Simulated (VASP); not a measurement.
# InAs (P1) in VASP: relaxation of cell and atoms with PBE

Aim: the relaxation of cell and atoms of InAs with PBE.

Everything below comes from runs of VASP 6.6.1. Logs are shortened: lines on timing, memory, paths and dates and some standing lists are left out, and cuts for length are marked.

### Step 1. The cell of the first run

The typed cell holds 8 atoms: a = 4.333 Å, b = 7.617 Å, c = 7.576 Å, α = 110.53°, β = 90.97°, γ = 90.30°.

### Step 2. Relaxation of cell and atoms, PBE

INCAR reads:

```
SYSTEM = InAs
PREC = Accurate ; ENCUT = 600
EDIFF = 1E-7 ; ISMEAR = 0
SIGMA = 0.2 ; LREAL = .False.
LASPH = .True. ; NELM = 80
ALGO = Normal ; ISIF = 3
LWAVE = .False. ; LCHARG = .False.
GGA = PE ; IBRION = 2
NSW = 80 ; EDIFFG = -0.025
```

KPOINTS reads:

```
regular mesh
0
Gamma
  6 4 4
  0 0 0
```

POSCAR reads:

```
InAs
1.0
    3.0340566267      3.0935715684      0.0156367499
    3.0585570408     -3.0867984827      6.2552359736
    3.0025419391     -3.0933303806     -6.2304943717
In As
4 4
Direct
    0.4956370894     -0.0019911728      0.5125364661
   -0.0350741499      0.4907494513      0.4755020690
   -0.0100393904      0.0066183435      1.0029822373
    0.5185027027      0.4989949715      1.0012826557
    0.4808381892      0.1269583140      0.8966022628
    0.0183414772      0.6269266520      0.8866335851
    0.0031350398      0.1228126932      0.3606987242
    0.5286590420      0.6289307474      0.3637619997
```

Potentials or basis: VASP PAW PBE potentials, release 64 (In_d, As).

Started as:

```bash
$ cat potpaw_PBE.64/In_d/POTCAR potpaw_PBE.64/As/POTCAR > POTCAR
$ mpirun -np 1 vasp_std > vasp.out
```

OUTCAR:

```text
SYSTEM = InAs
   PREC = Accurate
   ENCUT = 600
   EDIFF = 1E-7
   ISMEAR = 0
   LREAL = .False.
   LASPH = .True.
   NELM = 80
   ISIF = 3
   GGA = PE
   IBRION = 2
   NSW = 80
   EDIFFG = -0.025

 ion  position               nearest neighbor table
   1  0.496  0.998  0.513-   8 2.64   5 2.73   7 2.74   7 2.81
   2  0.965  0.491  0.476-   8 2.45   7 2.63   8 2.91   6 2.92
   3  0.990  0.007  0.003-   7 2.54   5 2.56   5 2.61   6 2.72
   4  0.519  0.499  0.001-   8 2.57   6 2.64   6 2.65   5 2.66
   5  0.481  0.127  0.897-   3 2.56   3 2.61   4 2.66   1 2.73
   6  0.018  0.627  0.887-   4 2.64   4 2.65   3 2.72   2 2.92
   7  0.003  0.123  0.361-   3 2.54   2 2.63   1 2.74   1 2.81
   8  0.529  0.629  0.364-   2 2.45   4 2.57   1 2.64   2 2.91

  LATTYP: Found a triclinic cell.
 ALAT       =    15.1478967117
 B/A-ratio  =     0.7636204607
 C/A-ratio  =     1.0450858657
 COS(alpha) =     0.0029007835
 COS(beta)  =     0.4832869089
 COS(gamma) =     0.8727825448

  Lattice vectors:

 A1 = (  -6.0120981517,  -6.1806112389,  12.4544568455)
 A2 = (  -3.0095562126,  -9.2739416195,   6.2239624738)
 A3 = (  -2.9710272515,   9.2802323296,  12.4766254933)

Analysis of symmetry for initial positions (statically):
=====================================================================
 Subroutine PRICEL returns:
 Original cell was already a primitive cell.

 Routine SETGRP: Setting up the symmetry group for a
 triclinic supercell.

 Subroutine GETGRP returns: Found  1 space group operations
 (whereof  1 operations were pure point group operations)
 out of a pool of  2 trial point group operations.

The static configuration has the point symmetry C_1 .

Analysis of symmetry for dynamics (positions and initial velocities):
=====================================================================
 Subroutine PRICEL returns:
 Original cell was already a primitive cell.

 Routine SETGRP: Setting up the symmetry group for a
 triclinic supercell.

 Subroutine GETGRP returns: Found  1 space group operations
 (whereof  1 operations were pure point group operations)
 out of a pool of  2 trial point group operations.

The dynamic configuration has the point symmetry C_1 .

 Subroutine INISYM returns: Found  1 space group operations
 (whereof  1 operations are pure point group operations),
 and found     1 'primitive' translations

----------------------------------------------------------------------------------------

                                     Primitive cell

  volume of cell :     234.1107

  direct lattice vectors                    reciprocal lattice vectors
     3.034056627  3.093571568  0.015636750     0.164801509  0.161624117 -0.000823907
     3.058557041 -3.086798483  6.255235974     0.082124025 -0.080947282  0.079765342
     3.002541939 -3.093330381 -6.230494372     0.082863747 -0.080863098 -0.080420881

  length of vectors
     4.333120027  7.616500058  7.576477483     0.230830179  0.140211725  0.140970775

  position of ions in fractional coordinates (direct lattice)
     0.495637089  0.998008827  0.512536466
     0.964925850  0.490749451  0.475502069
     0.989960610  0.006618344  0.002982237
     0.518502703  0.498994971  0.001282656
     0.480838189  0.126958314  0.896602263
     0.018341477  0.626926652  0.886633585
     0.003135040  0.122812693  0.360698724
     0.528659042  0.628930747  0.363762000

  ion indices of the primitive-cell ions
   primitive index   ion index
                 1           1
                 2           2
                 3           3
                 4           4
                 5           5
                 6           6
                 7           7
                 8           8

----------------------------------------------------------------------------------------

 KPOINTS: regular mesh

Automatic generation of k-mesh.
 Grid dimensions read from file:
 generate k-points for:    6    4    4

 Generating k-lattice:

  Cartesian coordinates                     Fractional coordinates (reciprocal lattice)
     0.027466918  0.026937353 -0.000137318     0.166666667  0.000000000  0.000000000
     0.020531006 -0.020236821  0.019941336    -0.000000000  0.250000000  0.000000000
     0.020715937 -0.020215775 -0.020105220     0.000000000  0.000000000  0.250000000

  Length of vectors
     0.038471696  0.035052931  0.035242694

  Shift w.r.t. Gamma in fractional coordinates (k-lattice)
     0.000000000  0.000000000  0.000000000

 Subroutine IBZKPT returns following result:
 ===========================================

 Found     52 irreducible k-points:

 Following reciprocal coordinates:
            Coordinates               Weight
  0.000000  0.000000  0.000000      1.000000
  0.166667 -0.000000 -0.000000      2.000000
  0.333333 -0.000000 -0.000000      2.000000
  0.500000 -0.000000 -0.000000      1.000000
  0.000000  0.250000 -0.000000      2.000000
  0.166667  0.250000 -0.000000      2.000000
[... 16 lines left out ...]
  0.333333  0.250000  0.250000      2.000000
  0.500000  0.250000  0.250000      2.000000
 [... further k-points ...]
   k-points           NKPTS =     52   k-points in BZ     NKDIM =     52   number of bands    NBANDS=     43
   number of dos      NEDOS =    301   number of ions     NIONS =      8
   total plane-waves  NPLWV = 147456
   dimension x,y,z NGX =    36 NGY =   64 NGZ =   64
   dimension x,y,z NGXF=    72 NGYF=  128 NGZF=  128
   ions per type =               4   4
   NGX,Y,Z   is equivalent  to a cutoff of  13.81, 13.97, 14.04 a.u.
   NGXF,Y,Z  is equivalent  to a cutoff of  27.62, 27.94, 28.09 a.u.
 SYSTEM =  InAs
   PREC   = accura    normal or accurate (medium, high low for compatibility)
   ISTART =      0    job   : 0-new  1-cont  2-samecut
   ICHARG =      2    charge: 1-file 2-atom 10-const
   ISPIN  =      1    spin polarized calculation?
   LNONCOLLINEAR =      F non collinear calculations
   LSORBIT =      F    spin-orbit coupling
   LASPH  =      T    aspherical Exc in radial PAW
   ENCUT  =  600.0 eV  44.10 Ry    6.64 a.u.   8.65 15.21 15.13*2*pi/ulx,y,z
   NELM   =     80;   NELMIN=  2; NELMDL= -5     # of ELM steps
   EDIFF  = 0.1E-06   stopping-criterion for ELM
   LREAL  =      F    real-space projection
   EDIFFG = -.3E-01   stopping-criterion for IOM
   NSW    =     80    number of steps for IOM
   IBRION =      2    ionic relax: 0-MD 1-quasi-New 2-CG
   NFREE  =      1    steps in history (QN), initial steepest desc. (CG)
   ISIF   =      3    stress and relaxation
   ISYM   =      2    0-nonsym 1-usesym 2-fastsym
   POTIM  = 0.5000    time-step for ionic-motion
   TEBEG  =    0.0;   TEEND  =   0.0 temperature during run
   PSTRESS=    0.0 pullay stress
   NELECT =      72.0000    total number of electrons
   NUPDOWN=      -1.0000    fix difference up-down
   EMIN   =  10.00;   EMAX   =-10.00  energy-range for DOS
   EFERMI =   0.00;   METHOD = LEGACY
   ISMEAR =     0;   SIGMA  =   0.20  broadening in eV -4-tet -1-fermi 0-gaus
   EFERMI_NEDOS =   21; number of points for ismear=-14 and -15
   IALGO  =     38    algorithm
   IMIX   =      4    mixing-type and parameters
     AMIX     =   0.40;   BMIX     =  1.00
     AMIX_MAG =   1.60;   BMIX_MAG =  1.00
  volume/ion in A,a.u.               =      29.26       197.48
  Fermi-wavevector in a.u.,A,eV,Ry     =   1.105042  2.088226 16.614302  1.221117
  Thomas-Fermi vector in A             =   2.241523
   LORBIT       =      0    0 simple, 1 ext, 2 COOP (PROOUT), +10 PAW based schemes
   GGA     = PE    functional components
   LHFCALC =     F    Hartree Fock is set to
   AEXX    =    0.0000 exact exchange contribution
   IVDW    =     0    specifies the selected vdW correction
   LEPSILON=     F    determine dielectric tensor
   LRPA    =     F    only Hartree local field effects (RPA)
 conjugate gradient relaxation of ions
 non-spin polarized calculation
 Gauss-broadening in eV      SIGMA  =   0.20
  energy-cutoff  :      600.00
  volume of cell :      234.11
 maximum number of plane-waves:      7847
 NGX is ok and might be reduce to    36
   NGX = 17   NGY = 31   NGZ = 31

--------------------------------------- Ionic step        1  -------------------------------------------

 number of electron      72.0000010 magnetization

 Free energy of the ion-electron system (eV)
  ---------------------------------------------------
  ext. energy  EPLUGINS =         0.00000000
  ---------------------------------------------------
  free energy    TOTEN  =       -30.17970798 eV

  energy without entropy =      -30.17504909  energy(sigma->0) =      -30.17737853

------------------------ aborting loop because EDIFF is reached ----------------------------------------

  FORCE on cell =-STRESS in cart. coord.  units (eV):
  Direction    XX          YY          ZZ          XY          YZ          ZX
  --------------------------------------------------------------------------------------
  -------------------------------------------------------------------------------------
  Total        2.8094464      2.5430377      1.9044194      0.4875379     -1.2430101     -1.9108304
  in kB       19.2269378     17.4037232     13.0332272      3.3365510     -8.5067572    -13.0771021
  external PRESSURE =      16.5546294 kB  Pullay stress =       0.0000000 kB
[... 107 lines left out ...]
  FREE ENERGIE OF THE ION-ELECTRON SYSTEM (eV)
  ---------------------------------------------------
  free  energy   TOTEN  =       -30.6747210964 eV

  energy  without entropy=      -30.6698562080  energy(sigma->0) =      -30.67228865

[... ionic steps 4 to 17 ...]

--------------------------------------- Ionic step       18  -------------------------------------------

 number of electron      72.0000010 magnetization

------------------------ aborting loop because EDIFF is reached ----------------------------------------
[... 79 lines left out ...]
--------------------------------------- Ionic step       20  -------------------------------------------

 number of electron      72.0000011 magnetization

 Free energy of the ion-electron system (eV)
  ---------------------------------------------------
  ext. energy  EPLUGINS =         0.00000000
  ---------------------------------------------------
  free energy    TOTEN  =       -30.86336921 eV

  energy without entropy =      -30.85851245  energy(sigma->0) =      -30.86094083

 E-fermi :   3.9403     XC(G=0):  -8.7893

 val. band max:        3.8357105668   @ k =   0.0000   0.0000   0.0000
 cond. band min:       4.6316419654   @ k =   0.0000   0.0000   0.0000
 fundamental gap:      0.7959313986
 Fermi energy:         3.9403325529

 k-point     1 :       0.0000    0.0000    0.0000
  band No.  band energies     occupation
      1     -10.5780      2.00000
      2     -10.5299      2.00000
      3     -10.5297      2.00000
      4     -10.4381      2.00000
      5     -10.4373      2.00000
      6     -10.4367      2.00000
[... 1093 lines left out ...]
     42       6.7636      0.00000
     43       7.9000      0.00000

 [... further k-points ...]

------------------------ aborting loop because EDIFF is reached ----------------------------------------

  FORCE on cell =-STRESS in cart. coord.  units (eV):
  Direction    XX          YY          ZZ          XY          YZ          ZX
  --------------------------------------------------------------------------------------
  -------------------------------------------------------------------------------------
  Total       -0.0117555      0.0390084      0.0364304      0.0117316      0.0112266     -0.0111190
  in kB       -0.0794327      0.2635814      0.2461615      0.0792708      0.0758584     -0.0751314
  external PRESSURE =       0.1434367 kB  Pullay stress =       0.0000000 kB
[... 23 lines left out ...]
  FREE ENERGIE OF THE ION-ELECTRON SYSTEM (eV)
  ---------------------------------------------------
  free  energy   TOTEN  =       -30.8633692051 eV

  energy  without entropy=      -30.8585124461  energy(sigma->0) =      -30.86094083

 reached required accuracy - stopping structural energy minimisation
```

It took 2 h on 1 thread of Intel Xeon Platinum 8375C at 2.90GHz (Ice Lake), shared host; peak memory 0.77 GiB.

Results:

- Free energy: -30.8634 eV
- Relaxed volume: 29.64 Å³/atom
- Relaxed cell: a = 4.381 Å, b = 7.574 Å, c = 7.575 Å, α = 109.39°, β = 89.97°, γ = 89.96°
- Space group after relaxing (to 0.1 Å): F-43m (No. 216)
- Energy gained by relaxing: 85.5 meV/atom
- Ionic steps: 20
- Pressure after relaxing: 0.0 GPa
- Largest force after relaxing: 0.013 eV/Å

Forces on the atoms (eV/Å):
```
In  -0.005  0.012  0.003
In  -0.004 -0.001 -0.004
In  -0.005  0.008 -0.002
In  -0.004 -0.007 -0.010
As   0.005 -0.001  0.008
As   0.001 -0.005  0.005
As   0.008  0.002  0.009
As   0.004 -0.008 -0.009
```

The path:
```
step  energy change (eV)  largest force (eV/Å)  pressure (GPa)  volume (Å³)
   1              0.0000                2.3409            1.66       234.11
   2             -0.4857                0.7066           -1.22       244.46
   3             -0.4950                0.6483           -1.56       246.26
   4             -0.6436                0.3450           -0.20       238.06
   5             -0.6493                0.3163            0.18       236.22
   6             -0.6656                0.1734            0.01       236.96
   7             -0.6677                0.1645           -0.06       237.33
   8             -0.6733                0.0837           -0.03       237.18
   9             -0.6735                0.0920           -0.02       237.15
  10             -0.6750                0.0659            0.02       236.97
  11             -0.6764                0.0922            0.10       236.61
  12             -0.6776                0.0773            0.02       236.99
  13             -0.6791                0.0606           -0.20       238.12
  14             -0.6798                0.0554           -0.18       238.05
  15             -0.6814                0.0497           -0.14       237.86
  16             -0.6829                0.0500           -0.05       237.46
  17             -0.6834                0.0397           -0.01       237.22
  18             -0.6835                0.0313            0.03       237.02
  19             -0.6835                0.0301            0.04       236.99
  20             -0.6837                0.0134            0.01       237.11
```

Final structure:
```xyz
8
Lattice="3.0996 3.0967 0.0007 3.0963 -3.0938 6.1812 3.0976 -3.0941 -6.1812" Properties=species:S:1:pos:R:3 pbc="T T T"
In    3.0961   -0.0095   -3.0964
In    3.0981   -3.0879    0.0081
In    3.1005    3.0894   -0.0063
In    6.1974   -3.0816   -3.0829
As    4.6464   -1.5511   -4.6436
As    4.6481   -4.6320   -1.5403
As    4.6454    1.5398   -1.5515
As    4.6460   -1.5385    1.5534
```

Caveat: spin-orbit coupling is left out, which moves the levels of the heavy elements.
